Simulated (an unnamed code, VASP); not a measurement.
# Cross-check of MoSe2 between VASP and the unnamed code, part 2 of 2

Aim: how closely do two programs agree when they are given the same cell, functional and k mesh?

VASP 6.6.1 and the unnamed code.

So far: The structure; the unnamed code: relaxation of cell and atoms, LDA; VASP: relaxation of cell and atoms, LDA.

The database entry behind the starting cell has ideal inner coordinates that were not refined, so it need not match the best structure at ambient conditions.

## (3) VASP: relaxation of cell and atoms, LDA (continued)

Level of this step: LDA, no spin polarisation; plane waves and PAW (Mo_sv, Se) (VASP).

Numbers of over 12 decimals in the logs are rounded to 6 here.

OUTCAR, selected parts (step 3):

```text
ion  position               nearest neighbor table
   1  0.667  0.333  0.750-   4 2.51   6 2.51   4 2.51   6 2.51   4 2.51   6 2.51
   2  0.333  0.667  0.250-   3 2.51   5 2.51   3 2.51   5 2.51   3 2.51   5 2.51
   3  0.667  0.333  0.381-   2 2.51   2 2.51   2 2.51
   4  0.333  0.667  0.881-   1 2.51   1 2.51   1 2.51
   5  0.667  0.333  0.119-   2 2.51   2 2.51   2 2.51
   6  0.333  0.667  0.619-   1 2.51   1 2.51   1 2.51

  LATTYP: Found a hexagonal cell.
 ALAT       =     3.2515333817
 C/A-ratio  =     3.9097074882

 Subroutine GETGRP returns: Found 24 space group operations
 (whereof 12 operations were pure point group operations)

The static configuration has the point symmetry D_3d.
 The point group associated with its full space group is D_6h.

 Found     24 irreducible k-points:

   k-points           NKPTS =     24   k-points in BZ     NKDIM =     24   number of bands    NBANDS=     32

   dimension x,y,z NGX =    24 NGY =   24 NGZ =   84
   dimension x,y,z NGXF=    48 NGYF=   48 NGZF=  168

   ENCUT  =  400.0 eV  29.40 Ry    5.42 a.u.   5.30  5.30 20.73*2*pi/ulx,y,z

   NELECT =      52.0000    total number of electrons

 k-points in reciprocal lattice and weights: Automatic mesh
   0.00000000  0.00000000  0.00000000       0.006
   0.11111111 -0.00000000  0.00000000       0.037
   0.22222222 -0.00000000  0.00000000       0.037
   0.33333333  0.00000000  0.00000000       0.037
   0.44444444 -0.00000000  0.00000000       0.037
   0.11111111  0.11111111  0.00000000       0.037
   0.22222222  0.11111111  0.00000000       0.074
   0.33333333  0.11111111  0.00000000       0.074
   0.44444444  0.11111111  0.00000000       0.037
[...]
0.33333333  0.22222222  0.50000000       0.074
   0.33333333  0.33333333  0.50000000       0.012

 average (electrostatic) potential at core
       1 -74.7801       2 -74.7801       3 -51.4503       4 -51.4503       5 -51.4503
       6 -51.4503

 E-fermi :   6.7856

 k-point     1 :       0.0000    0.0000    0.0000
  band No.  band energies     occupation
    ...
     22       5.1528      2.00000
     23       5.1528      2.00000
     24       5.3890      2.00000
     25       5.9740      2.00000
     26       6.6819      2.00000
     27       9.2135      0.00000
     28       9.2135      0.00000
     29       9.2975      0.00000
     30       9.2975      0.00000
     31       9.3871      0.00000
    ...

 k-point     2 :       0.1111   -0.0000    0.0000
  band No.  band energies     occupation
    ...
     22       4.8772      2.00000
     23       5.1212      2.00000
     24       5.4382      2.00000
     25       6.1324      2.00000
     26       6.3653      2.00000
     27       8.8052      0.00000
     28       8.8439      0.00000
     29       8.9411      0.00000
     30       9.0498      0.00000
     31       9.0939      0.00000
    ...

 k-point     3 :       0.2222   -0.0000    0.0000
  band No.  band energies     occupation
    ...
     22       4.7099      2.00000
     23       4.7763      2.00000
     24       5.3679      2.00000
     25       5.5549      2.00000
     26       5.5709      2.00000
     27       7.8752      0.00000
     28       8.5636      0.00000
     29       8.5999      0.00000
     30       8.7486      0.00000
     31       8.8909      0.00000
    ...

  Total       -0.0005171     -0.0005171     -0.0016846     -0.0000000      0.0000000      0.0000000
  in kB       -0.0071267     -0.0071267     -0.0232159     -0.0000000      0.0000000      0.0000000
  external PRESSURE =      -0.0124898 kB  Pullay stress =       0.0000000 kB

  energy-cutoff  :      400.00
  volume of cell :      116.26
      direct lattice vectors                 reciprocal lattice vectors
     3.251075521 -0.000000000  0.000000000     0.307590517  0.177587468 -0.000000000
    -1.625537761  2.815513991  0.000000000     0.000000000  0.355174935 -0.000000000
    -0.000000000  0.000000000 12.701212136    -0.000000000 -0.000000000  0.078732643

 POSITION                                       TOTAL-FORCE (eV/Angst)
 -----------------------------------------------------------------------------------
      1.62554      0.93850      9.52591         0.000000      0.000000      0.000000
     -0.00000      1.87701      3.17530        -0.000000     -0.000000      0.000000
      1.62554      0.93850      4.83745         0.000000     -0.000000     -0.000342
     -0.00000      1.87701     11.18805        -0.000000     -0.000000     -0.000342
      1.62554      0.93850      1.51316         0.000000      0.000000      0.000342
     -0.00000      1.87701      7.86376        -0.000000     -0.000000      0.000342
 -----------------------------------------------------------------------------------
    total drift:                                0.000000     -0.000000      0.000000

  FREE ENERGIE OF THE ION-ELECTRON SYSTEM (eV)
  ---------------------------------------------------
  free  energy   TOTEN  =       -45.4283219979 eV

  energy  without entropy=      -45.4283219979  energy(sigma->0) =      -45.42832200

 reached required accuracy - stopping structural energy minimisation

[... 3 further parts left out ...]
```

This run has no spin polarisation, although Mo can carry a moment.

## (4) Side by side

Known differences besides the PAW data sets themselves: the two LDA forms differ slightly; both relaxations stop at a tolerance, which leaves soft axes loose, and VASP keeps its plane-wave basis; the data sets hold 92 valence electrons in the unnamed code (default PAW (the set named soft_2) files) and 52 in VASP; the cutoff is 420 eV in the unnamed code and 400 eV in VASP; the unnamed code makes its cores anew for this functional, VASP keeps those of its PBE data sets; the unnamed code adds a Pulay correction to the stress that steers its cell, VASP none. Total energies have different zeros and are not compared.

The two programs side by side:

| quantity | unnamed code | VASP | difference |
| --- | --- | --- | --- |
| volume (Å³) | 116.43 | 116.26 | +0.15 % |
| edge a after relaxation, in the typed setting (Å) | 3.248 | 3.251 | -0.09 % |
| edge c after relaxation, in the typed setting (Å) | 12.742 | 12.701 | +0.32 % |

The walks stopped with 0.00 GPa left in the unnamed code and 0.00 GPa in VASP; each walk ends within a tolerance, so the volume difference is uncertain by about these residues over the bulk modulus, most in soft cells.

## (5) Outcome

* difference in edge c after relaxation, in the typed setting (relaxation of cell and atoms, LDA): 0.32 %

In words: The difference in edge c after relaxation, in the typed setting is 0.32 % (relaxation of cell and atoms, LDA), within the 1.2 % picked in this series as the mark of a large difference, as far as the stopping tolerances let one tell. Differences of this kind measure data sets and numerical settings, not the functional's error against experiment.

What the underlying runs cost (cell relaxation, LDA, MoSe2, 6 atoms, k-mesh 9×9×2), on shared hosts:

| program | cutoff | hardware | wall time |
| --- | --- | --- | --- |
| VASP | 400 eV | 2 MPI ranks of Intel Xeon 6975P-C (Granite Rapids) | not given |
| unnamed code | 420 eV | 4 threads of Arm Neoverse V1 | 14 s |

[Lines on the potential files, build, host, timing and source positions are cut from VASP's logs without a mark.]

[Logs are printed without paths, hosts, clocks, repeated set-up lines and the standing remarks that a program may print on its own settings, such as how far it seeks lower states.]

[Hosts, paths, dates, database ids (printed as entryN), source tags and the programs' standing remarks are cut or masked in the printed files.]
